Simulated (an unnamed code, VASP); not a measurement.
**CsBr in two plane-wave programs**

Wanted: the spread between two codes on one cell, functional and k mesh. The cell is taken from a series of runs on this material, whose earlier steps may have relaxed, scaled, displaced or heated it; both programs get it as it stands.

Program: the unnamed code. Level of theory: plane waves, with VASP 6.6.1 beside it; PBE, spin-orbit coupling. Results are calculated unless marked as measured.

### Step 1. The structure

It takes space group Pm-3m (No. 221, cubic). The conventional cell has a = 4.389 Å, b = 4.389 Å, c = 4.389 Å, α = 90.00°, β = 90.00°, γ = 90.00°. Nearest to Cs lie 8 Br at 3.80 Å. Br has 8 Cs at 3.80 Å nearest. Farther neighbours and most contacts between anions are not listed.

### Step 2. VASP: relaxation of cell and atoms, PBE, spin-orbit coupling

The relaxed volume is the usual yardstick between codes: in a stiff, nearly cubic crystal its relative difference is about their pressure difference at one cell divided by the bulk modulus.

Lines of VASP's logs that name or quote its potential files are left out.

The input, INCAR:

```
ALGO = Normal
EDIFF = 1E-7
EDIFFG = -0.001
ENCUT = 600
GGA = PE
GGA_COMPAT = False
IBRION = 2
ISIF = 3
ISMEAR = 0
LASPH = True
LCHARG = False
LORBIT = 11
LORBMOM = True
LREAL = False
LSORBIT = True
LWAVE = False
MAGMOM = 0 0 0 0 0 0
NELM = 150
NSW = 80
PREC = Accurate
SIGMA = 0.01
```

The input, POSCAR:

```
CsBr
1.0
    4.3889780542      0.0000000000      0.0000000000
    0.0000000000      4.3889780542      0.0000000000
    0.0000000000      0.0000000000      4.3889780542
Cs Br
1 1
Direct
    0.0000000000      0.0000000000      0.0000000000
    0.5000000000      0.5000000000      0.5000000000
```

The input, KPOINTS:

```
k-points
0
Gamma
  6 6 6
```

Potentials, in the order of the species: Cs_sv and Br (PBE family, release 64).

Command:

```
$ mpirun -np 1 vasp_ncl > vasp.out
```

Numbers of over 12 decimals in the logs are rounded to 6 here.

The log of the run:

```text
[banner, memory and clock lines left out]
POSCAR found type information on POSCAR CsBr
 POSCAR found :  2 types and       2 ions
 LDA part: xc-table for (Slater+PW92), standard interpolation
 POSCAR, INCAR and KPOINTS ok, starting setup
 FFT: planning ... GRIDC
 FFT: planning ... GRID_SOFT
 FFT: planning ... GRID
 WAVECAR not read
 entering main loop
N       E                     dE             d eps       ncg     rms          rms(c)
DAV:   1     0.114043815096E+03    0.11404E+03   -0.70053E+03   960   0.125E+03
DAV:   2     0.431983740978E+01   -0.10972E+03   -0.10442E+03  1400   0.200E+02
DAV:   3    -0.635783310833E+01   -0.10678E+02   -0.10641E+02  1240   0.703E+01
DAV:   4    -0.649667984634E+01   -0.13885E+00   -0.13879E+00  1096   0.936E+00
DAV:   5    -0.649795336028E+01   -0.12735E-02   -0.12734E-02  1232   0.893E-01    0.189E+00
DAV:   6    -0.625021709292E+01    0.24774E+00   -0.36598E-01  1112   0.309E+00    0.115E+00
DAV:   7    -0.620951032664E+01    0.40707E-01   -0.20208E-01  1232   0.226E+00    0.774E-01
DAV:   8    -0.621113535952E+01   -0.16250E-02   -0.79101E-03  1152   0.582E-01    0.474E-01
DAV:   9    -0.621262837417E+01   -0.14930E-02   -0.34399E-03  1112   0.499E-01    0.105E-01
DAV:  10    -0.621286893641E+01   -0.24056E-03   -0.80872E-04  1184   0.161E-01    0.563E-02
DAV:  11    -0.621293655255E+01   -0.67616E-04   -0.13206E-04  1072   0.936E-02    0.767E-03
DAV:  12    -0.621293828801E+01   -0.17355E-05   -0.53335E-06  1224   0.163E-02    0.330E-03
DAV:  13    -0.621293876452E+01   -0.47650E-06   -0.83999E-07  1104   0.698E-03    0.154E-03
DAV:  14    -0.621293889700E+01   -0.13248E-06   -0.41482E-07  1184   0.489E-03    0.869E-04
DAV:  15    -0.621293891501E+01   -0.18012E-07   -0.30867E-08   752   0.110E-03
   1 F= -.62129389E+01 E0= -.62129389E+01  d E =-.621294E+01  mag=     0.0000     0.0000    -0.0000
       N       E                     dE             d eps       ncg     rms          rms(c)
DAV:   1    -0.621319971245E+01   -0.26082E-03   -0.44600E-03  1008   0.427E-01    0.693E-02
DAV:   2    -0.621301116748E+01    0.18854E-03   -0.28918E-04  1024   0.997E-02    0.282E-02
DAV:   3    -0.621296752801E+01    0.43639E-04   -0.13556E-04  1024   0.681E-02    0.112E-02
DAV:   4    -0.621296522955E+01    0.22985E-05   -0.33350E-06  1104   0.122E-02    0.672E-03
DAV:   5    -0.621296471105E+01    0.51850E-06   -0.42508E-07  1120   0.413E-03    0.248E-03
DAV:   6    -0.621296454452E+01    0.16653E-06   -0.12363E-07  1048   0.224E-03    0.106E-03
DAV:   7    -0.621296446557E+01    0.78945E-07   -0.11142E-08   648   0.839E-04
   2 F= -.62129645E+01 E0= -.62129645E+01  d E =-.255506E-04  mag=    -0.0000     0.0000    -0.0000
       N       E                     dE             d eps       ncg     rms          rms(c)
DAV:   1    -0.621319861973E+01   -0.23408E-03   -0.42697E-03  1000   0.418E-01    0.677E-02
DAV:   2    -0.621301842552E+01    0.18019E-03   -0.27651E-04  1040   0.975E-02    0.276E-02
DAV:   3    -0.621297670639E+01    0.41719E-04   -0.12963E-04  1016   0.666E-02    0.110E-02
DAV:   4    -0.621297448779E+01    0.22186E-05   -0.31918E-06  1104   0.119E-02    0.657E-03
DAV:   5    -0.621297398630E+01    0.50149E-06   -0.40453E-07  1136   0.403E-03    0.242E-03
DAV:   6    -0.621297382319E+01    0.16311E-06   -0.11670E-07   992   0.219E-03    0.103E-03
DAV:   7    -0.621297374764E+01    0.75555E-07   -0.10007E-08   616   0.819E-04
   3 F= -.62129737E+01 E0= -.62129737E+01  d E =-.348326E-04  mag=    -0.0000    -0.0000    -0.0000
[... lines that VASP prints between these steps are left out, but for these:]
 reached required accuracy - stopping structural energy minimisation
```

Parts of OUTCAR (step 2):

```text
 ion  position               nearest neighbor table
   1  0.000  0.000  0.000-
   2  0.500  0.500  0.500-

The overall configuration has the point symmetry O_h .

----------------------------------------------------------------------------------------

  volume of cell :      84.5454

  direct lattice vectors                    reciprocal lattice vectors
     4.388978054  0.000000000  0.000000000     0.227843472  0.000000000  0.000000000
     0.000000000  4.388978054  0.000000000     0.000000000  0.227843472  0.000000000
     0.000000000  0.000000000  4.388978054     0.000000000  0.000000000  0.227843472

 Following reciprocal coordinates:
            Coordinates               Weight
  0.000000  0.000000  0.000000      1.000000
  0.166667  0.000000  0.000000      6.000000
  0.333333  0.000000  0.000000      6.000000
  0.500000  0.000000  0.000000      3.000000
  0.166667  0.166667  0.000000     12.000000
  0.333333  0.166667  0.000000     24.000000
  0.500000  0.166667  0.000000     12.000000
  0.333333  0.333333  0.000000     12.000000
  0.500000  0.333333  0.000000     12.000000
  0.500000  0.500000  0.000000      3.000000
  0.166667  0.166667  0.166667      8.000000
  0.333333  0.166667  0.166667     24.000000
  0.500000  0.166667  0.166667     12.000000
  0.333333  0.333333  0.166667     24.000000
  0.500000  0.333333  0.166667     24.000000
  0.500000  0.500000  0.166667      6.000000
  0.333333  0.333333  0.333333      8.000000
  0.500000  0.333333  0.333333     12.000000
  0.500000  0.500000  0.333333      6.000000
[...]
2     -20.4612      1.00000
      3     -12.8316      1.00000
      4     -12.8316      1.00000
      5      -8.4685      1.00000
      6      -8.4685      1.00000
      7      -6.9702      1.00000
      8      -6.9702      1.00000
      9      -6.9578      1.00000
     10      -6.9578      1.00000
     11      -1.6014      1.00000
     12      -1.6014      1.00000
     13      -1.2458      1.00000
     14      -1.2458      1.00000
     15      -1.1411      1.00000
     16      -1.1411      1.00000
     17       5.9869      0.00000
     18       5.9869      0.00000
     19       6.7412      0.00000
     20       6.7412      0.00000
     21       6.8915      0.00000
     22       6.8915      0.00000
     23       7.1674      0.00000
     24       7.1674      0.00000

 k-point    18 :       0.5000    0.3333    0.3333
  band No.  band energies     occupation
      1     -20.4528      1.00000
      2     -20.4528      1.00000
      3     -12.8143      1.00000
      4     -12.8143      1.00000
      5      -8.4949      1.00000
      6      -8.4949      1.00000
      7      -7.0416      1.00000
      8      -7.0416      1.00000
      9      -6.9418      1.00000
     10      -6.9418      1.00000
     11      -1.6884      1.00000
     12      -1.6884      1.00000
     13      -1.3627      1.00000
     14      -1.3627      1.00000
     15      -1.1848      1.00000
     16      -1.1848      1.00000
     17       6.1580      0.00000
     18       6.1580      0.00000
     19       6.3593      0.00000
     20       6.3593      0.00000
     21       7.0211      0.00000
     22       7.0211      0.00000
     23       7.2149      0.00000
     24       7.2149      0.00000

 k-point    19 :       0.5000    0.5000    0.3333
  band No.  band energies     occupation
      1     -20.4446      1.00000
      2     -20.4446      1.00000
      3     -12.7967      1.00000
      4     -12.7967      1.00000
      5      -8.5161      1.00000
      6      -8.5161      1.00000
      7      -7.0705      1.00000
      8      -7.0705      1.00000
      9      -6.9590      1.00000
     10      -6.9590      1.00000
     11      -1.7737      1.00000
     12      -1.7737      1.00000
     13      -1.4395      1.00000
     14      -1.4395      1.00000
     15      -1.3513      1.00000
     16      -1.3513      1.00000
     17       6.6413      0.00000
     18       6.6413      0.00000
     19       6.7184      0.00000
     20       6.7184      0.00000
     21       6.9565      0.00000
     22       6.9565      0.00000
     23       6.9823      0.00000
     24       6.9823      0.00000

 k-point    20 :       0.5000    0.5000    0.5000
  band No.  band energies     occupation
      1     -20.4365      1.00000
      2     -20.4365      1.00000
      3     -12.7812      1.00000
      4     -12.7812      1.00000
      5      -8.5276      1.00000
      6      -8.5276      1.00000
      7      -7.0277      1.00000
      8      -7.0277      1.00000
      9      -7.0277      1.00000
     10      -7.0277      1.00000
     11      -1.9178      1.00000
     12      -1.9178      1.00000
     13      -1.5462      1.00000
     14      -1.5462      1.00000
     15      -1.5462      1.00000
     16      -1.5462      1.00000
     17       7.2330      0.00000
     18       7.2330      0.00000
     19       7.3787      0.00000
     20       7.3787      0.00000
     21       7.3787      0.00000
     22       7.3787      0.00000
     23       7.8273      0.00000
     24       7.8273      0.00000

------------------------ aborting loop because EDIFF is reached ----------------------------------------

  FORCE on cell =-STRESS in cart. coord.  units (eV):
  Direction    XX          YY          ZZ          XY          YZ          ZX
  --------------------------------------------------------------------------------------
  augment   -20.10242   -20.10242   -20.10242    -0.00000    -0.00000     0.00000
  -------------------------------------------------------------------------------------
  Total        0.0006776      0.0006776      0.0006776     -0.0000000      0.0000000      0.0000000
  in kB        0.0128014      0.0128014      0.0128014     -0.0000000      0.0000000      0.0000000
  external PRESSURE =       0.0128014 kB  Pullay stress =       0.0000000 kB

 VOLUME and BASIS-vectors are now :
 -----------------------------------------------------------------------------
  energy-cutoff  :      600.00
  volume of cell :       84.81
      direct lattice vectors                 reciprocal lattice vectors
     4.393532621  0.000000000 -0.000000000     0.227607278  0.000000000  0.000000000
    -0.000000000  4.393532621  0.000000000    -0.000000000  0.227607278  0.000000000
    -0.000000000 -0.000000000  4.393532621     0.000000000  0.000000000  0.227607278

 POSITION                                       TOTAL-FORCE (eV/Angst)
 -----------------------------------------------------------------------------------
      0.00000      0.00000      0.00000         0.000000      0.000000      0.000000
      2.19677      2.19677      2.19677        -0.000000     -0.000000      0.000000
 -----------------------------------------------------------------------------------
    total drift:                                0.000000      0.000000      0.000000

  FREE ENERGIE OF THE ION-ELECTRON SYSTEM (eV)
  ---------------------------------------------------
  free  energy   TOTEN  =        -6.2129737476 eV

  energy  without entropy=       -6.2129737476  energy(sigma->0) =       -6.21297375

 reached required accuracy - stopping structural energy minimisation

 orbital moment (x)

 # of ion     p       d       tot
 ----------------------------------------
  1        -0.000  -0.000  -0.000
  2         0.000   0.000   0.000
 ----------------------------------------
           -0.000  -0.000  -0.000

 orbital moment (y)

 # of ion     p       d       tot
 ----------------------------------------
  1         0.000  -0.000  -0.000
  2         0.000   0.000   0.000
 ----------------------------------------
            0.000  -0.000  -0.000

 orbital moment (z)

 Spin-Orbit-Coupling matrix elements

 Ion:    1  E_soc:     -0.3257607
 l=   1
     0.0000000    -0.0542530    -0.0542530
    -0.0542530     0.0000000    -0.0542530
    -0.0542530    -0.0542530     0.0000000
 l=   2
     0.0000000    -0.0000135     0.0000000    -0.0000135    -0.0000269
    -0.0000135     0.0000000    -0.0000202    -0.0000135    -0.0000067
     0.0000000    -0.0000202     0.0000000    -0.0000202     0.0000000
    -0.0000135    -0.0000135    -0.0000202     0.0000000    -0.0000067
    -0.0000269    -0.0000067     0.0000000    -0.0000067     0.0000000
 l=   3
     0.0000000     0.0000000     0.0000000     0.0000000     0.0000000     0.0000000     0.0000000
     0.0000000     0.0000000     0.0000000     0.0000000     0.0000000     0.0000000     0.0000000
     0.0000000     0.0000000     0.0000000     0.0000000     0.0000000     0.0000000     0.0000000
     0.0000000     0.0000000     0.0000000     0.0000000     0.0000000     0.0000000     0.0000000
     0.0000000     0.0000000     0.0000000     0.0000000     0.0000000     0.0000000     0.0000000
     0.0000000     0.0000000     0.0000000     0.0000000     0.0000000     0.0000000     0.0000000
     0.0000000     0.0000000     0.0000000     0.0000000     0.0000000     0.0000000     0.0000000

 Ion:    2  E_soc:     -0.0529721
 l=   1
     0.0000000    -0.0088280    -0.0088280
    -0.0088280     0.0000000    -0.0088280
    -0.0088280    -0.0088280     0.0000000
 l=   2
     0.0000000    -0.0000002     0.0000000    -0.0000002    -0.0000004
    -0.0000002     0.0000000    -0.0000003    -0.0000002    -0.0000001
     0.0000000    -0.0000003     0.0000000    -0.0000003     0.0000000
    -0.0000002    -0.0000002    -0.0000003     0.0000000    -0.0000001
    -0.0000004    -0.0000001     0.0000000    -0.0000001     0.0000000
 l=   3
     0.0000000     0.0000000     0.0000000     0.0000000     0.0000000     0.0000000     0.0000000
     0.0000000     0.0000000     0.0000000     0.0000000     0.0000000     0.0000000     0.0000000
     0.0000000     0.0000000     0.0000000     0.0000000     0.0000000     0.0000000     0.0000000
     0.0000000     0.0000000     0.0000000     0.0000000     0.0000000     0.0000000     0.0000000
     0.0000000     0.0000000     0.0000000     0.0000000     0.0000000     0.0000000     0.0000000
     0.0000000     0.0000000     0.0000000     0.0000000     0.0000000     0.0000000     0.0000000
     0.0000000     0.0000000     0.0000000     0.0000000     0.0000000     0.0000000     0.0000000

 total charge
# of ion       s       p       d       tot
------------------------------------------
    1        1.834   4.705   0.025   6.564
    2        1.601   3.275   0.001   4.878
--------------------------------------------------
tot          3.435   7.980   0.027  11.442

 magnetization (x)
# of ion       s       p       d       tot
------------------------------------------
    1        0.000   0.000   0.000   0.000
    2        0.000   0.000   0.000   0.000
--------------------------------------------------
tot          0.000   0.000   0.000   0.000

 magnetization (y)
# of ion       s       p       d       tot
------------------------------------------
    1        0.000   0.000   0.000   0.000
    2        0.000  -0.000  -0.000  -0.000
--------------------------------------------------
tot          0.000  -0.000  -0.000  -0.000

 magnetization (z)
# of ion       s       p       d       tot
------------------------------------------
    1        0.000   0.000  -0.000   0.000
    2        0.000   0.000   0.000   0.000
--------------------------------------------------
tot          0.000   0.000  -0.000   0.000
```

[end of part 1 of 2]

[Lines on the potential files, build, host, timing and source positions are cut from VASP's logs without a mark.]

[Logs are printed without paths, hosts, clocks, repeated set-up lines and the standing remarks that a program may print on its own settings, such as how far it seeks lower states.]

[Hosts, paths, dates, database ids (printed as entryN), source tags and the programs' standing remarks are cut or masked in the printed files.]

[VASP runs that did not converge can be left out without a line of their own.]
